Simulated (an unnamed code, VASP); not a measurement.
## AlAs in two plane-wave programs

Aim: how closely do two programs agree when they are given the same cell, functional and k mesh? The cell is taken from a series of runs on this material, whose earlier steps may have relaxed, scaled, displaced or heated it; both programs get it as it stands.

Method: plane waves, with VASP 6.6.1 beside it; LDA, in the unnamed code.

### Step 1. Starting point

The structure is trigonal, space group R3m (No. 160). Conventional cell: a = 3.861 Å, b = 3.861 Å, c = 9.914 Å, α = 90.00°, β = 90.00°, γ = 120.00°. Al has 4 As at 2.39 to 2.43 Å nearest. Nearest to As lie 4 Al at 2.39 to 2.43 Å. Farther neighbours are not listed.

As a file:

```
Al As
1.0
     0.08803    2.81803    2.81803
     2.81803    0.08803    2.81803
     2.81803    2.81803    0.08803
Al As
1 1
Direct
  0.99751 0.99751 0.99751
  0.75249 0.75249 0.75249
```

### Step 2. VASP: zone-centre phonons, LDA, pair 1

Second derivatives magnify differences that forces hide, and they need a tight electronic threshold.

Lines of VASP's logs that name or quote its potential files are left out.

Contents of INCAR:

```
SYSTEM = AlAs
PREC = Accurate
ENCUT = 500
EDIFF = 1E-08
NELM = 120
ISMEAR = 0
SIGMA = 0.01
LREAL = .FALSE.
ALGO = Normal
GGA = CA
NBANDS = 10
LORBIT = 11
LWAVE = .FALSE.
LCHARG = .FALSE.
ISIF = 2
IBRION = 8
LEPSILON = .TRUE.
LASPH = .TRUE.
GGA_COMPAT = .FALSE.
EFERMI = MIDGAP
KPAR = 2
```

Contents of POSCAR:

```
AlAs
1.0
    0.0880289346      2.8180325468      2.8180325468
    2.8180325468      0.0880289346      2.8180325468
    2.8180325468      2.8180325468      0.0880289346
Al As
1 1
Direct
    0.9975053603      0.9975053603      0.9975053603
    0.7524946397      0.7524946397      0.7524946397
```

Contents of KPOINTS:

```
Automatic mesh
0
Gamma
12 12 12
0 0 0
```

PAW data sets: Al and As (LDA family, release 64).

Run with:

```sh
mpirun -np 2 vasp_std
```

Numbers of over 12 decimals in the logs are rounded to 6 here.

Log:

```text
[banner, memory and clock lines left out]
running    2 mpi-ranks, on    1 nodes
 distrk:  each k-point on    1 cores,    2 groups
 distr:  one band on    1 cores,    1 groups

 POSCAR found type information on POSCAR AlAs
 POSCAR found :  2 types and       2 ions
 LDA part: xc-table for (Slater(with rela. corr.)+CA(PZ))
 , standard interpolation
 POSCAR, INCAR and KPOINTS ok, starting setup
 FFT: planning ... GRIDC
 FFT: planning ... GRID_SOFT
 FFT: planning ... GRID
 WAVECAR not read
 entering main loop
       N       E                     dE             d eps       ncg     rms          rms(c)
DAV:   1     0.135873560603E+02    0.13587E+02   -0.30141E+03  3804   0.587E+02
DAV:   2    -0.989336303747E+01   -0.23481E+02   -0.22301E+02  4928   0.917E+01
DAV:   3    -0.108055534755E+02   -0.91219E+00   -0.91076E+00  4706   0.190E+01
DAV:   4    -0.108113078112E+02   -0.57543E-02   -0.57539E-02  4588   0.177E+00
DAV:   5    -0.108113710477E+02   -0.63236E-04   -0.63236E-04  4492   0.177E-01    0.357E+00
DAV:   6    -0.105355153187E+02    0.27586E+00   -0.42741E-01  4116   0.258E+00    0.202E+00
DAV:   7    -0.104706364100E+02    0.64879E-01   -0.21374E-01  4586   0.192E+00    0.677E-01
DAV:   8    -0.104672910668E+02    0.33453E-02   -0.14182E-02  4064   0.607E-01    0.874E-02
DAV:   9    -0.104672569122E+02    0.34155E-04   -0.73688E-04  4174   0.152E-01    0.382E-02
DAV:  10    -0.104672630178E+02   -0.61056E-05   -0.43318E-05  4174   0.351E-02    0.133E-02
DAV:  11    -0.104672645833E+02   -0.15654E-05   -0.35292E-06  4542   0.116E-02    0.798E-03
DAV:  12    -0.104672641446E+02    0.43869E-06   -0.13518E-06  4112   0.491E-03    0.670E-04
DAV:  13    -0.104672641469E+02   -0.23089E-08   -0.85279E-08  4688   0.171E-03
   1 F= -.10467264E+02 E0= -.10467264E+02  d E =0.000000E+00
 Linear response reoptimize wavefunctions to high precision
DAV:   1    -0.104672641478E+02   -0.92388E-09   -0.25221E-09  4158   0.290E-04
DAV:   2    -0.104672641478E+02   -0.61391E-11   -0.12162E-10  2122   0.732E-05
 Linear response G [H, r] |phi>, progress :
  Direction:   1
       N       E                     dE             d eps       ncg     rms
RMM:   1    -0.417624841779E+02   -0.41762E+02    0.55650E+01  9661   0.441E+01
RMM:   2    -0.332334849241E+02    0.85290E+01   -0.29251E+00  6256   0.112E+01
RMM:   3    -0.332766676449E+02   -0.43183E-01    0.42210E-02  6371   0.149E+00
RMM:   4    -0.332864320287E+02   -0.97644E-02    0.70918E-03  6746   0.226E-01
RMM:   5    -0.332871726010E+02   -0.74057E-03    0.86179E-04  6667   0.377E-02
RMM:   6    -0.332872528647E+02   -0.80264E-04    0.96445E-05  6940   0.735E-03
RMM:   7    -0.332872612348E+02   -0.83701E-05    0.13852E-05  6885   0.156E-03
RMM:   8    -0.332872632568E+02   -0.20221E-05   -0.92827E-06  6889   0.477E-04
RMM:   9    -0.332872627023E+02    0.55450E-06   -0.18745E-06  5578   0.257E-04
RMM:  10    -0.332872627225E+02   -0.20144E-07   -0.79094E-07  4431   0.221E-04
RMM:  11    -0.332872627201E+02    0.23675E-08   -0.51675E-07  3814   0.218E-04
RMM:  12    -0.332872627227E+02   -0.25598E-08    0.19832E-07  3210   0.217E-04
RMM:  13    -0.332872627077E+02    0.14952E-07   -0.24948E-06  2599   0.217E-04
 Linear response G [H, r] |phi>, progress :
  Direction:   2
       N       E                     dE             d eps       ncg     rms
RMM:   1    -0.465106660244E+02   -0.46511E+02   -0.22918E+01  9741   0.428E+01
RMM:   2    -0.376229891901E+02    0.88877E+01   -0.23493E+00  6249   0.108E+01
RMM:   3    -0.376814621559E+02   -0.58473E-01    0.58985E-02  6439   0.138E+00
RMM:   4    -0.376913803104E+02   -0.99182E-02    0.74064E-03  6798   0.211E-01
RMM:   5    -0.376921304487E+02   -0.75014E-03    0.88483E-04  6736   0.356E-02
RMM:   6    -0.376922121160E+02   -0.81667E-04    0.10007E-04  7007   0.684E-03
RMM:   7    -0.376922205114E+02   -0.83955E-05    0.18448E-05  6981   0.142E-03
RMM:   8    -0.376922231902E+02   -0.26787E-05   -0.20015E-06  7013   0.404E-04
RMM:   9    -0.376922224664E+02    0.72375E-06   -0.14130E-06  5511   0.201E-04
RMM:  10    -0.376922224784E+02   -0.12005E-07    0.22811E-07  4363   0.172E-04
RMM:  11    -0.376922224639E+02    0.14552E-07   -0.51291E-06  3837   0.170E-04
RMM:  12    -0.376922224703E+02   -0.63797E-08   -0.41069E-07  3247   0.169E-04
RMM:  13    -0.376922224661E+02    0.41755E-08    0.33451E-06  2635   0.169E-04
 Linear response G [H, r] |phi>, progress :
  Direction:   3
       N       E                     dE             d eps       ncg     rms
RMM:   1    -0.290308342670E+02   -0.29031E+02    0.15461E+02  9526   0.423E+01
RMM:   2    -0.257015580777E+02    0.33293E+01   -0.28971E+00  6279   0.102E+01
RMM:   3    -0.257077451600E+02   -0.61871E-02   -0.56951E-02  6369   0.138E+00
RMM:   4    -0.257080131431E+02   -0.26798E-03   -0.95784E-04  6763   0.213E-01
RMM:   5    -0.257080316520E+02   -0.18509E-04   -0.29863E-05  6769   0.353E-02
RMM:   6    -0.257080322984E+02   -0.64635E-06   -0.12729E-06  7030   0.700E-03
RMM:   7    -0.257080323679E+02   -0.69556E-07   -0.86212E-07  6975   0.149E-03
RMM:   8    -0.257080323726E+02   -0.46904E-08   -0.23385E-06  6930   0.457E-04
RMM:   9    -0.257080324450E+02   -0.72408E-07   -0.10671E-06  5729   0.241E-04
RMM:  10    -0.257080324376E+02    0.74116E-08   -0.14929E-06  4758   0.207E-04
RMM:  11    -0.257080324435E+02   -0.58800E-08    0.25879E-06  4051   0.204E-04
[...]
RMM:   1    -0.104873648666E+01   -0.10487E+01   -0.43819E+00 21956   0.312E+00
RMM:   2    -0.107046680283E+01   -0.21730E-01   -0.11822E-02 15629   0.565E-01    0.142E+00
RMM:   3    -0.101862710834E+01    0.51840E-01   -0.34404E-02 15681   0.816E-01    0.775E-01
RMM:   4    -0.104492485214E+01   -0.26298E-01   -0.32717E-02 15793   0.832E-01    0.142E-01
RMM:   5    -0.105619309388E+01   -0.11268E-01   -0.91450E-04 15988   0.182E-01    0.188E-02
RMM:   6    -0.105674254225E+01   -0.54945E-03   -0.23476E-05 16436   0.280E-02    0.103E-02
RMM:   7    -0.105704096798E+01   -0.29843E-03   -0.17556E-06 16289   0.761E-03    0.161E-03
RMM:   8    -0.105706993849E+01   -0.28971E-04   -0.87478E-08 17020   0.201E-03    0.324E-04
RMM:   9    -0.105707294980E+01   -0.30113E-05   -0.82178E-09 17143   0.293E-04    0.171E-04
RMM:  10    -0.105707324917E+01   -0.29937E-06   -0.23384E-08 14948   0.124E-04    0.177E-05
RMM:  11    -0.105707324030E+01    0.88708E-08    0.31234E-08  9037   0.296E-05    0.451E-06
 change of polarisation eV/A/(eV/A) component  1 :     1.968     0.385    -0.327
 dielectric tensor                  component  1 :     9.348     1.632    -1.385
 Linear response to external field, progress :
  Direction:   2
       N       E                     dE             d eps       ncg     rms          rms(c)
RMM:   1    -0.104883886483E+01   -0.10488E+01   -0.43829E+00 21956   0.312E+00
RMM:   2    -0.107046693272E+01   -0.21628E-01   -0.11832E-02 15626   0.565E-01    0.142E+00
RMM:   3    -0.101862770190E+01    0.51839E-01   -0.34388E-02 15685   0.816E-01    0.775E-01
RMM:   4    -0.104492423913E+01   -0.26297E-01   -0.32691E-02 15786   0.832E-01    0.142E-01
RMM:   5    -0.105619426468E+01   -0.11270E-01   -0.91458E-04 15988   0.182E-01    0.187E-02
RMM:   6    -0.105674252846E+01   -0.54826E-03   -0.22647E-05 16440   0.280E-02    0.103E-02
RMM:   7    -0.105704113816E+01   -0.29861E-03   -0.15488E-06 16307   0.761E-03    0.160E-03
RMM:   8    -0.105706986690E+01   -0.28729E-04   -0.17500E-07 17004   0.201E-03    0.324E-04
RMM:   9    -0.105707289368E+01   -0.30268E-05   -0.13112E-09 17135   0.293E-04    0.171E-04
RMM:  10    -0.105707319002E+01   -0.29633E-06   -0.17058E-08 14950   0.124E-04    0.177E-05
RMM:  11    -0.105707318251E+01    0.75076E-08   -0.10406E-07  9049   0.297E-05    0.451E-06
 change of polarisation eV/A/(eV/A) component  2 :     0.217     1.968    -0.159
 dielectric tensor                  component  2 :     0.919     9.348    -0.674
 Linear response to external field, progress :
  Direction:   3
       N       E                     dE             d eps       ncg     rms          rms(c)
RMM:   1    -0.104914524658E+01   -0.10491E+01   -0.43860E+00 21929   0.312E+00
RMM:   2    -0.107046500540E+01   -0.21320E-01   -0.11847E-02 15617   0.565E-01    0.142E+00
RMM:   3    -0.101862647412E+01    0.51839E-01   -0.34416E-02 15672   0.816E-01    0.775E-01
RMM:   4    -0.104492529036E+01   -0.26299E-01   -0.32730E-02 15787   0.832E-01    0.142E-01
RMM:   5    -0.105619348279E+01   -0.11268E-01   -0.91451E-04 15990   0.182E-01    0.188E-02
RMM:   6    -0.105674235126E+01   -0.54887E-03   -0.23949E-05 16437   0.280E-02    0.103E-02
RMM:   7    -0.105704082628E+01   -0.29848E-03   -0.17221E-06 16298   0.761E-03    0.161E-03
RMM:   8    -0.105706972585E+01   -0.28900E-04   -0.10207E-07 17022   0.201E-03    0.324E-04
RMM:   9    -0.105707273557E+01   -0.30097E-05   -0.44589E-08 17123   0.293E-04    0.171E-04
RMM:  10    -0.105707303317E+01   -0.29760E-06   -0.88030E-08 14935   0.124E-04    0.177E-05
RMM:  11    -0.105707302573E+01    0.74341E-08   -0.93333E-08  9011   0.293E-05    0.451E-06
 change of polarisation eV/A/(eV/A) component  3 :     0.383    -0.325     1.968
 dielectric tensor                  component  3 :     1.625    -1.379     9.348
 Linear response DOF=           2
 Linear response progress:
  Degree of freedom:   1/  2
       N       E                     dE             d eps       ncg     rms          rms(c)
RMM:   1    -0.712379378562E-02   -0.71238E-02    0.23781E-04 22466   0.545E-01
RMM:   2    -0.599929620662E-02    0.11245E-02   -0.44024E-04 14761   0.133E-01    0.517E-02
RMM:   3    -0.595071317086E-02    0.48583E-04   -0.20215E-05 15868   0.255E-02    0.311E-02
RMM:   4    -0.593448645214E-02    0.16227E-04   -0.12863E-05 15498   0.217E-02    0.272E-03
RMM:   5    -0.592663845237E-02    0.78480E-05    0.12575E-07 16345   0.331E-03    0.683E-04
RMM:   6    -0.592404584433E-02    0.25926E-05    0.19452E-07 16318   0.849E-04    0.257E-04
RMM:   7    -0.592356089792E-02    0.48495E-06    0.54097E-08 16446   0.236E-04    0.658E-05
RMM:   8    -0.592348164082E-02    0.79257E-07    0.20057E-08 16568   0.542E-05    0.174E-05
RMM:   9    -0.592349406900E-02   -0.12428E-07    0.46795E-09 16913   0.172E-05    0.397E-06
RMM:  10    -0.592349136493E-02    0.27041E-08   -0.20554E-09 16934   0.794E-06    0.835E-07
 first order change of Fermi-energy   0.11834E+00
 force on displaced ion       1 direction 1 : -10.459   0.095   0.095
 Born effective charge ion    1 direction 1 :   2.096   0.055   0.055
 Linear response progress:
  Degree of freedom:   2/  2
       N       E                     dE             d eps       ncg     rms          rms(c)
RMM:   1    -0.460717635550E-01   -0.46072E-01    0.83744E-02 21966   0.118E+00
RMM:   2    -0.461916520435E-01   -0.11989E-03   -0.83574E-04 15259   0.200E-01    0.914E-02
RMM:   3    -0.463589911204E-01   -0.16734E-03   -0.68855E-05 15755   0.458E-02    0.515E-02
RMM:   4    -0.467587822824E-01   -0.39979E-03   -0.59817E-05 15434   0.409E-02    0.699E-03
RMM:   5    -0.467572824989E-01    0.14998E-05   -0.96308E-07 16149   0.833E-03    0.236E-03
RMM:   6    -0.467520127585E-01    0.52697E-05    0.20065E-09 16670   0.117E-03    0.131E-03
RMM:   7    -0.467498031766E-01    0.22096E-05    0.10451E-07 16603   0.351E-04    0.252E-04
RMM:   8    -0.467494943805E-01    0.30880E-06   -0.26782E-09 16917   0.949E-05    0.223E-05
RMM:   9    -0.467494108804E-01    0.83500E-07   -0.36148E-08 17124   0.295E-05    0.859E-06
RMM:  10    -0.467494266791E-01   -0.15799E-07   -0.13187E-08 17308   0.158E-05    0.227E-06
RMM:  11    -0.467494285038E-01   -0.18247E-08   -0.12145E-08 14528   0.104E-05    0.917E-07
 first order change of Fermi-energy  -0.11802E+00
 force on displaced ion       2 direction 1 : -10.462   0.093   0.093
 Born effective charge ion    2 direction 1 :  -2.102  -0.054  -0.054
 Born effective charges drift removed
 Linear response finished
```

Parts of OUTCAR (step 2):

```text
ion  position               nearest neighbor table
   1  0.998  0.998  0.998-   2 2.39   2 2.39   2 2.39   2 2.43
   2  0.752  0.752  0.752-   1 2.39   1 2.39   1 2.39   1 2.43

  LATTYP: Found a trigonal (rhomboedric) cell.
 ALAT       =     3.9862719379
 COS(alpha) =     0.5309786648

 Subroutine GETGRP returns: Found  6 space group operations
 (whereof  6 operations were pure point group operations)

The static configuration has the point symmetry C_3v.

 Found    189 irreducible k-points:

   k-points           NKPTS =    189   k-points in BZ     NKDIM =    189   number of bands    NBANDS=     10

   dimension x,y,z NGX =    30 NGY =   30 NGZ =   30
   dimension x,y,z NGXF=    60 NGYF=   60 NGZF=   60

   ENCUT  =  500.0 eV  36.75 Ry    6.06 a.u.   7.27  7.27  7.27*2*pi/ulx,y,z

   NELECT =       8.0000    total number of electrons

 k-points in reciprocal lattice and weights: Automatic mesh
   0.00000000  0.00000000  0.00000000       0.001
   0.08333333  0.00000000 -0.00000000       0.003
   0.16666667  0.00000000  0.00000000       0.003
   0.25000000 -0.00000000 -0.00000000       0.003
   0.33333333  0.00000000  0.00000000       0.003
   0.41666667  0.00000000 -0.00000000       0.003
   0.50000000 -0.00000000 -0.00000000       0.002
   0.08333333  0.08333333 -0.00000000       0.003
   0.16666667  0.08333333  0.00000000       0.007
[...]
-0.41666667  0.50000000  0.41666667       0.003
   0.50000000  0.50000000  0.50000000       0.001

 average (electrostatic) potential at core
       1 -73.7562       2 -52.4431

  Total        1.0799082      1.0799082      1.0799082     -0.4849349     -0.4849349     -0.4849349
  in kB       40.5568501     40.5568501     40.5568501    -18.2121333    -18.2121333    -18.2121333
  external PRESSURE =      40.5568501 kB  Pullay stress =       0.0000000 kB

  energy-cutoff  :      500.00
  volume of cell :       42.66
      direct lattice vectors                 reciprocal lattice vectors
     0.088028935  2.818032547  2.818032547    -0.185966543  0.180333339  0.180333339
     2.818032547  0.088028935  2.818032547     0.180333339 -0.185966543  0.180333339
     2.818032547  2.818032547  0.088028935     0.180333339  0.180333339 -0.185966543

 POSITION                                       TOTAL-FORCE (eV/Angst)
 -----------------------------------------------------------------------------------
      5.70981      5.70981      5.70981        -0.004690     -0.004690     -0.004690
      4.30735      4.30735      4.30735         0.004690      0.004690      0.004690
 -----------------------------------------------------------------------------------
    total drift:                                0.000016      0.000016      0.000017

 MACROSCOPIC STATIC DIELECTRIC TENSOR (including local field effects in DFT)
 ------------------------------------------------------
           9.347674     0.123123     0.123123
           0.123123     9.347674     0.123123
           0.123123     0.123123     9.347674
 ------------------------------------------------------

 PIEZOELECTRIC TENSOR (including local field effects)  for field in x, y, z        (C/m^2)
          XX          YY          ZZ          XY          YZ          ZX
  --------------------------------------------------------------------------------
  x    -0.03670     0.04001     0.04001     0.01204     0.65093     0.01204
  y     0.04001    -0.03670     0.04001     0.01204     0.01204     0.65093
  z     0.04001     0.04001    -0.03670     0.65093     0.01204     0.01204

 BORN EFFECTIVE CHARGES (including local field effects) (in |e|, cummulative output)
 ---------------------------------------------------------------------------------
 ion    1
    1     2.09904     0.05508     0.05508
    2     0.05508     2.09904     0.05508
    3     0.05508     0.05508     2.09904
 ion    2
    1    -2.09904    -0.05508    -0.05508
    2    -0.05508    -2.09904    -0.05508
    3    -0.05508    -0.05508    -2.09904

 Eigenvectors and eigenvalues of the dynamical matrix
 ----------------------------------------------------

   1 f  =   11.402802 THz    71.645919 2PiTHz  380.356538 cm-1    47.158179 meV
             X         Y         Z           dx          dy          dz
      5.709814  5.709814  5.709814     0.267105    0.426884   -0.693989
      4.307350  4.307350  4.307350    -0.160304   -0.256195    0.416499

   2 f  =   11.402802 THz    71.645919 2PiTHz  380.356538 cm-1    47.158179 meV
             X         Y         Z           dx          dy          dz
      5.709814  5.709814  5.709814    -0.647136    0.554888    0.092248
      4.307350  4.307350  4.307350     0.388380   -0.333017   -0.055363

   3 f  =   11.249013 THz    70.679632 2PiTHz  375.226680 cm-1    46.522158 meV
             X         Y         Z           dx          dy          dz
      5.709814  5.709814  5.709814     0.495016    0.495016    0.495016
      4.307350  4.307350  4.307350    -0.297140   -0.297140   -0.297140

   4 f/i=    0.000429 THz     0.002698 2PiTHz    0.014321 cm-1     0.001776 meV
             X         Y         Z           dx          dy          dz
      5.709814  5.709814  5.709814     0.411970   -0.277490   -0.134480
      4.307350  4.307350  4.307350     0.686442   -0.462366   -0.224076

   5 f/i=    0.000429 THz     0.002698 2PiTHz    0.014321 cm-1     0.001776 meV
             X         Y         Z           dx          dy          dz
      5.709814  5.709814  5.709814     0.082567    0.315493   -0.398060
      4.307350  4.307350  4.307350     0.137577    0.525688   -0.663265

   6 f/i=    0.001338 THz     0.008410 2PiTHz    0.044646 cm-1     0.005535 meV
             X         Y         Z           dx          dy          dz
      5.709814  5.709814  5.709814     0.297140    0.297140    0.297140
      4.307350  4.307350  4.307350     0.495016    0.495016    0.495016

 MACROSCOPIC STATIC DIELECTRIC TENSOR IONIC CONTRIBUTION
 ------------------------------------------------------
           1.791110     0.112087     0.112087
           0.112087     1.791110     0.112087
           0.112087     0.112087     1.791110
 ------------------------------------------------------

 ELASTIC MODULI CONTR FROM IONIC RELAXATION (kBar)
 Direction    XX          YY          ZZ          XY          YZ          ZX
 --------------------------------------------------------------------------------
 XX          -7.2555     -5.4697     -5.4697     14.0758     40.7667     14.8922
 YY          -5.4697     -7.2555     -5.4697     14.8922     14.0758     40.7667
 ZZ          -5.4697     -5.4697     -7.2555     40.7667     14.8922     14.0758
 XY          14.0758     14.8922     40.7667   -347.1629     39.9475     39.9475
 YZ          40.7667     14.0758     14.8922     39.9475   -347.1629     39.9475
 ZX          14.8922     40.7667     14.0758     39.9475     39.9475   -347.1629
 --------------------------------------------------------------------------------

 PIEZOELECTRIC TENSOR IONIC CONTR  for field in x, y, z        (C/m^2)
          XX          YY          ZZ          XY          YZ          ZX
  --------------------------------------------------------------------------------
  x     0.09441     0.04289     0.04289     0.03436    -0.73575     0.01081
  y     0.04289     0.09441     0.04289     0.01081     0.03436    -0.73575
  z     0.04289     0.04289     0.09441    -0.73575     0.01081     0.03436
```

The dielectric response converges more slowly with the mesh than energies do, so tensor and charges may still move on a finer one.

(Part 1 of 2 ends here.)

[Lines on the potential files, build, host, timing and source positions are cut from VASP's logs without a mark.]

[Logs are printed without paths, hosts, clocks, repeated set-up lines and the standing remarks that a program may print on its own settings, such as how far it seeks lower states.]

[Hosts, paths, dates, database ids (printed as entryN), source tags and the programs' standing remarks are cut or masked in the printed files.]

[VASP runs that did not converge can be left out without a line of their own.]
